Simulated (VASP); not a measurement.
# MgPd in VASP: further runs, part 2 of 2

VASP 6.6.1.

## (3) Single point, r2SCAN

This run uses another cell than the first one, of 18.27 Å³/atom.

Input file POSCAR:

```
MgPd
1.0
    3.1600000000      0.0000000000      0.0000000000
    0.0000000000      3.1600000000      0.0000000000
    0.0000000000      0.0000000000      7.3200000000
Mg Pd
2 2
Direct
    0.0000000000      0.0000000000      0.0000000000
    0.0000000000      0.0000000000      0.4316939891
    0.5000000000      0.5000000000      0.2158469945
    0.5000000000      0.5000000000      0.6475409836
```

Input file INCAR.step1:

```
SYSTEM = MgPd
ALGO = Normal ; EDIFF = 1E-5
ENCUT = 580 ; GGA = PE
GGA_COMPAT = .False. ; ISMEAR = 0
LASPH = .True. ; LCHARG = .False.
LREAL = .False. ; LWAVE = .True.
NBANDS = 20 ; NELM = 120
NELMDL = -8 ; PREC = Accurate
SIGMA = 0.15
```

Input file INCAR.step2:

```
SYSTEM = MgPd
ALGO = Normal ; EDIFF = 1E-6
ENCUT = 580 ; GGA_COMPAT = .False.
ISIF = 2 ; ISMEAR = 0
ISTART = 1 ; LASPH = .True.
LCHARG = .False. ; LMIXTAU = .True.
LREAL = .False. ; LWAVE = .False.
METAGGA = R2SCAN ; NBANDS = 20
NELM = 120 ; PREC = Accurate
SIGMA = 0.15
```

Input file KPOINTS:

```
k-points
0
Gamma
  5 5 3
  0 0 0
```

Potentials or basis: VASP PAW PBE potentials, release 64 (Mg, Pd).

Launch:

```console
> cat potpaw_PBE.64/Mg/POTCAR potpaw_PBE.64/Pd/POTCAR > POTCAR
> cp INCAR.step1 INCAR
> mpirun -np 1 vasp_std > vasp.out
> cp INCAR.step2 INCAR
> mpirun -np 1 vasp_std > vasp.out
```

OUTCAR:

```text
SYSTEM = MgPd
   EDIFF = 1E-6
   ENCUT = 580
   ISIF = 2
   ISMEAR = 0
   ISTART = 1
   LASPH = .True.
   LREAL = .False.
   METAGGA = R2SCAN
   NELM = 120
   PREC = Accurate

 ion  position               nearest neighbor table
   1  0.000  0.000  0.000-   3 2.74   3 2.74   3 2.74   3 2.74   2 3.16   4 3.41   4 3.41   4 3.41
                             4 3.41
   2  0.000  0.000  0.432-   4 2.74   4 2.74   4 2.74   4 2.74   3 2.74   3 2.74   3 2.74   3 2.74
                             1 3.16
   3  0.500  0.500  0.216-   1 2.74   1 2.74   1 2.74   1 2.74   2 2.74   2 2.74   2 2.74   2 2.74
                             4 3.16
   4  0.500  0.500  0.648-   2 2.74   2 2.74   2 2.74   2 2.74   3 3.16   1 3.41   1 3.41   1 3.41
                             1 3.41

  LATTYP: Found a simple tetragonal cell.
 ALAT       =     3.1600000000
 C/A-ratio  =     2.3164556962

  Lattice vectors:

 A1 = (   3.1600000000,   0.0000000000,   0.0000000000)
 A2 = (   0.0000000000,   3.1600000000,   0.0000000000)
 A3 = (   0.0000000000,   0.0000000000,   7.3200000000)

Analysis of symmetry for initial positions (statically):
=====================================================================
 Subroutine PRICEL returns:
 Original cell was already a primitive cell.

 Routine SETGRP: Setting up the symmetry group for a
 simple tetragonal supercell.

 Subroutine GETGRP returns: Found  8 space group operations
 (whereof  8 operations were pure point group operations)
 out of a pool of 16 trial point group operations.

The static configuration has the point symmetry C_4v.

Analysis of symmetry for dynamics (positions and initial velocities):
=====================================================================
 Subroutine PRICEL returns:
 Original cell was already a primitive cell.

 Routine SETGRP: Setting up the symmetry group for a
 simple tetragonal supercell.

 Subroutine GETGRP returns: Found  8 space group operations
[... 112 lines left out ...]
   IMIX   =      4    mixing-type and parameters
     AMIX     =   0.40;   BMIX     =  1.00
     AMIX_MAG =   1.60;   BMIX_MAG =  1.00
  volume/ion in A,a.u.               =      18.27       123.32
  Fermi-wavevector in a.u.,A,eV,Ry     =   1.129406  2.134268 17.355025  1.275558
  Thomas-Fermi vector in A             =   2.266100
   LORBIT       =      0    0 simple, 1 ext, 2 COOP (PROOUT), +10 PAW based schemes
   METAGGA = R2SCAN    functional components
   LHFCALC =     F    Hartree Fock is set to
   AEXX    =    0.0000 exact exchange contribution
   IVDW    =     0    specifies the selected vdW correction
   LEPSILON=     F    determine dielectric tensor
   LRPA    =     F    only Hartree local field effects (RPA)
 non-spin polarized calculation
 Gauss-broadening in eV      SIGMA  =   0.15
  energy-cutoff  :      580.00
  volume of cell :       73.09
 maximum number of plane-waves:      2340
 NGX is ok and might be reduce to    28
   NGX = 13   NGY = 13   NGZ = 29

 number of electron      23.9999998 magnetization

 Free energy of the ion-electron system (eV)
  ---------------------------------------------------
  ext. energy  EPLUGINS =         0.00000000
  ---------------------------------------------------
  free energy    TOTEN  =       -56.40992305 eV

  energy without entropy =      -56.40087497  energy(sigma->0) =      -56.40539901

 E-fermi :   5.4553     XC(G=0): -11.2072

 val. band max:        5.4232098417   @ k =   0.4000   0.2000   0.0000
 cond. band min:       5.7365426048   @ k =   0.2000   0.0000   0.3333
 fundamental gap:      0.3133327631
 Fermi energy:         5.4553466637

 k-point     1 :       0.0000    0.0000    0.0000
  band No.  band energies     occupation
      1      -2.1796      2.00000
      2       0.3630      2.00000
      3       1.0334      2.00000
      4       1.2676      2.00000
      5       1.8430      2.00000
      6       2.2188      2.00000
[... 265 lines left out ...]
     19      12.8064      0.00000
     20      12.8763      0.00000

------------------------ aborting loop because EDIFF is reached ----------------------------------------

  FORCE on cell =-STRESS in cart. coord.  units (eV):
  Direction    XX          YY          ZZ          XY          YZ          ZX
  --------------------------------------------------------------------------------------
  -------------------------------------------------------------------------------------
  Total       -3.1094492     -3.1094492     -3.4382001      0.0000000      0.0000000      0.0000000
  in kB      -68.1567386    -68.1567386    -75.3627063      0.0000000      0.0000000      0.0000000
  external PRESSURE =     -70.5587278 kB  Pullay stress =       0.0000000 kB

 VOLUME and BASIS-vectors are now :
 -----------------------------------------------------------------------------
  energy-cutoff  :      580.00
  volume of cell :       73.09
      direct lattice vectors                 reciprocal lattice vectors
     3.160000000  0.000000000  0.000000000     0.316455696  0.000000000  0.000000000
     0.000000000  3.160000000  0.000000000     0.000000000  0.316455696  0.000000000
     0.000000000  0.000000000  7.320000000     0.000000000  0.000000000  0.136612022

 POSITION                                       TOTAL-FORCE (eV/Angst)
 -----------------------------------------------------------------------------------
      0.00000      0.00000      0.00000        -0.000000      0.000000     -1.015155
      0.00000      0.00000      3.16000         0.000000      0.000000      0.748236
      1.58000      1.58000      1.58000         0.000000      0.000000     -0.184093
      1.58000      1.58000      4.74000         0.000000     -0.000000      0.451012
 -----------------------------------------------------------------------------------
    total drift:                                0.000000      0.000000     -0.001133

  FREE ENERGIE OF THE ION-ELECTRON SYSTEM (eV)
  ---------------------------------------------------
  free  energy   TOTEN  =       -56.4099230508 eV

  energy  without entropy=      -56.4008749668  energy(sigma->0) =      -56.40539901
```

OSZICAR.step1:

```text
N       E                     dE             d eps       ncg     rms          rms(c)
DAV:   1     0.112747203490E+03    0.11275E+03   -0.11546E+04   480   0.115E+03
DAV:   2    -0.129097029736E+02   -0.12566E+03   -0.11722E+03   532   0.218E+02
DAV:   3    -0.162041494885E+02   -0.32944E+01   -0.32695E+01   556   0.353E+01
DAV:   4    -0.162267310277E+02   -0.22582E-01   -0.22576E-01   580   0.302E+00
DAV:   5    -0.162271509301E+02   -0.41990E-03   -0.41990E-03   536   0.440E-01
DAV:   6    -0.162271630781E+02   -0.12148E-04   -0.12148E-04   568   0.712E-02
DAV:   7    -0.162271634136E+02   -0.33551E-06   -0.33498E-06   388   0.133E-02
DAV:   8    -0.162271634569E+02   -0.43270E-07   -0.43783E-07   340   0.379E-03    0.489E+00
DAV:   9    -0.158521977559E+02    0.37497E+00   -0.12298E+00   548   0.940E+00    0.150E+00
DAV:  10    -0.157836626885E+02    0.68535E-01   -0.17897E-01   564   0.405E+00    0.120E+00
DAV:  11    -0.157592941705E+02    0.24369E-01   -0.39642E-02   560   0.189E+00    0.444E-01
DAV:  12    -0.157552491988E+02    0.40450E-02   -0.15374E-02   540   0.105E+00    0.197E-01
DAV:  13    -0.157545996026E+02    0.64960E-03   -0.26777E-03   556   0.478E-01    0.847E-02
DAV:  14    -0.157545384710E+02    0.61132E-04   -0.33857E-04   532   0.103E-01    0.147E-02
DAV:  15    -0.157545332154E+02    0.52556E-05   -0.38419E-05   496   0.430E-02
   1 F= -.15754533E+02 E0= -.15749625E+02  d E =-.981571E-02
```

It took 3.9 min on 1 thread of AMD EPYC 7R13, shared host; peak memory 0.19 GiB.

Results:

```yaml
Free_energy: -56.4099 eV
Largest_force: 1.015 eV/Å
Band_gap_on_the_k_mesh: zero (bands 12 and 13 overlap by 2.34 eV)
```

Forces on the atoms (eV/Å):
```
Mg   0.000  0.000 -1.015
Mg   0.000  0.000  0.748
Pd   0.000  0.000 -0.184
Pd   0.000  0.000  0.451
```

Levels at points of the mesh, in eV from the Fermi level:
| k point | band 9 | band 10 | band 11 | band 12 | band 13 | band 14 | band 15 | band 16 |
| --- | --- | --- | --- | --- | --- | --- | --- | --- |
| (0.00, 0.00, 0.00) | -2.51 | -1.84 | -1.84 | -1.45 | -1.38 | 4.78 | 7.27 | 7.93 |

Caveat: the k points lie up to 0.40 Å⁻¹ apart, too coarse for converged energies and pressures of a metal; the PAW data sets were made with another functional, which shifts forces and pressure a little.

## (4) Single point, r2SCAN

This run uses another cell than the first one, of 20.77 Å³/atom.

Input file POSCAR:

```
MgPd
1.0
    3.1600000000      0.0000000000      0.0000000000
    0.0000000000      3.1600000000      0.0000000000
    0.0000000000      0.0000000000      8.3200000000
Mg Pd
2 2
Direct
    0.0000000000      0.0000000000      0.0000000000
    0.0000000000      0.0000000000      0.3798076923
    0.5000000000      0.5000000000      0.1899038462
    0.5000000000      0.5000000000      0.5697115385
```

Input file INCAR.step1:

```
PREC = Accurate
ENCUT = 580
ISMEAR = 0
SIGMA = 0.15
LREAL = False
LASPH = True
NELM = 120
NBANDS = 20
GGA = PE
ALGO = Normal
EDIFF = 1E-5
LWAVE = True
LCHARG = False
GGA_COMPAT = False
NELMDL = -8
```

Input file INCAR.step2:

```
PREC = Accurate
ENCUT = 580
EDIFF = 1E-6
ISMEAR = 0
SIGMA = 0.15
LREAL = False
LASPH = True
NELM = 120
ALGO = Normal
ISIF = 2
LWAVE = False
LCHARG = False
METAGGA = R2SCAN
LMIXTAU = True
NBANDS = 20
ISTART = 1
GGA_COMPAT = False
```

Input file KPOINTS:

```
regular mesh
0
Gamma
  5 5 3
```

Launch:

```console
> cat potpaw_PBE.64/Mg/POTCAR potpaw_PBE.64/Pd/POTCAR > POTCAR
> cp INCAR.step1 INCAR
> mpirun -np 1 vasp_std > vasp.out
> cp INCAR.step2 INCAR
> mpirun -np 1 vasp_std > vasp.out
```

Wall time 3.8 min (1 thread of AMD EPYC 7R13, shared host); peak memory 0.21 GiB.

It converged, with:

```
Free energy            : -55.6134 eV
Largest force          : 0.946 eV/Å
Band gap on the k mesh : zero (bands 12 and 13 overlap by 2.29 eV)
```

Forces on the atoms (eV/Å):
```
Mg   0.000  0.000 -0.318
Mg   0.000  0.000  0.946
Pd   0.000  0.000 -0.349
Pd   0.000  0.000 -0.279
```

Levels at points of the mesh, in eV from the Fermi level:
| k point | band 8 | band 9 | band 10 | band 11 | band 12 | band 13 | band 14 | band 15 | band 16 | band 17 |
| --- | --- | --- | --- | --- | --- | --- | --- | --- | --- | --- |
| (0.00, 0.00, 0.00) | -2.77 | -2.39 | -1.37 | -1.37 | -1.31 | -0.91 | 3.87 | 4.38 | 8.24 | 8.24 |

Caveat: the k points lie up to 0.40 Å⁻¹ apart, too coarse for converged energies and pressures of a metal; the PAW data sets were made with another functional, which shifts forces and pressure a little.

## (5) Single point, r2SCAN

This run uses another cell than the first one.

Input file POSCAR:

```
MgPd
1.0
    3.1600000000      0.0000000000      0.0000000000
    0.0000000000      3.1600000000      0.0000000000
    0.0000000000      0.0000000000     10.3200000000
Mg Pd
2 2
Direct
    0.0000000000      0.0000000000      0.0000000000
    0.0000000000      0.0000000000      0.3062015504
    0.5000000000      0.5000000000      0.1531007752
    0.5000000000      0.5000000000      0.4593023256
```

Input file INCAR.step1:

```
PREC = Accurate ; ENCUT = 580
ISMEAR = 0 ; SIGMA = 0.15
LREAL = F ; LASPH = T
NELM = 120 ; NBANDS = 20
GGA = PE ; ALGO = Normal
EDIFF = 1E-5 ; LWAVE = T
LCHARG = F ; GGA_COMPAT = F
NELMDL = -8
```

Input file INCAR.step2:

```
PREC = Accurate ; ENCUT = 580
EDIFF = 1E-6 ; ISMEAR = 0
SIGMA = 0.15 ; LREAL = F
LASPH = T ; NELM = 120
ALGO = Normal ; ISIF = 2
LWAVE = F ; LCHARG = T
METAGGA = R2SCAN ; LMIXTAU = T
LELF = T ; LVHAR = T
NBANDS = 20 ; ISTART = 1
GGA_COMPAT = F
```

Input file KPOINTS:

```
Automatic mesh
0
Gamma
  5 5 3
```

Launch:

```console
> cat potpaw_PBE.64/Mg/POTCAR potpaw_PBE.64/Pd/POTCAR > POTCAR
> cp INCAR.step1 INCAR
> mpirun -np 1 vasp_std > vasp.out
> cp INCAR.step2 INCAR
> mpirun -np 1 vasp_std > vasp.out
```

Wall time 2.6 min (1 thread of AMD EPYC 7R13, shared host); peak memory 0.24 GiB.

It converged, with:

| Property | Result |
| --- | --- |
| Free energy | -55.1656 eV |
| Largest force | 1.002 eV/Å |
| Band gap on the k mesh | zero (bands 12 and 13 overlap by 2.20 eV) |

Forces in eV/Å, atoms in the order of the input:
```
Mg   0.000  0.000  0.208
Mg   0.000  0.000  1.002
Pd   0.000  0.000 -0.471
Pd   0.000  0.000 -0.739
```

Levels at points of the mesh, in eV from the Fermi level:
| k point | band 9 | band 10 | band 11 | band 12 | band 13 | band 14 | band 15 | band 16 |
| --- | --- | --- | --- | --- | --- | --- | --- | --- |
| (0.00, 0.00, 0.00) | -2.35 | -1.22 | -1.22 | -0.78 | -0.76 | 1.63 | 3.17 | 8.34 |

Caveat: the k points lie up to 0.40 Å⁻¹ apart, too coarse for converged energies and pressures of a metal; there is no dipole correction, which matters where the two faces differ; the PAW data sets were made with another functional, which shifts forces and pressure a little.

## (6) Overview

| cell | gap on the mesh (eV) | largest force (eV/Å) |
| --- | --- | --- |
| a = 3.160, b = 3.160, c = 6.820 Å, 4 atoms | none | 1.01 |
| a = 3.160, b = 3.160, c = 7.320 Å, 4 atoms | none | 1.02 |
| a = 3.160, b = 3.160, c = 8.320 Å, 4 atoms | none | 0.95 |
| a = 3.160, b = 3.160, c = 10.320 Å, 4 atoms | none | 1.00 |

Alike in all rows: task single point; level r2SCAN; potentials or basis VASP PAW PBE potentials, release 64 (Mg, Pd); no spin polarisation; k mesh 5 × 5 × 3; cutoff (eV) 580; smearing gaussian 0.15 eV.

Caveats: all runs use coarse meshes; the PAW data sets were made with another functional, which shifts forces and pressure a little; there is no dipole correction, which matters where the two faces differ (at least some runs).

Absolute energies hang on the potentials; compare differences alone.

The gap in the log of VASP goes by the Fermi energy; the results here count the filled bands.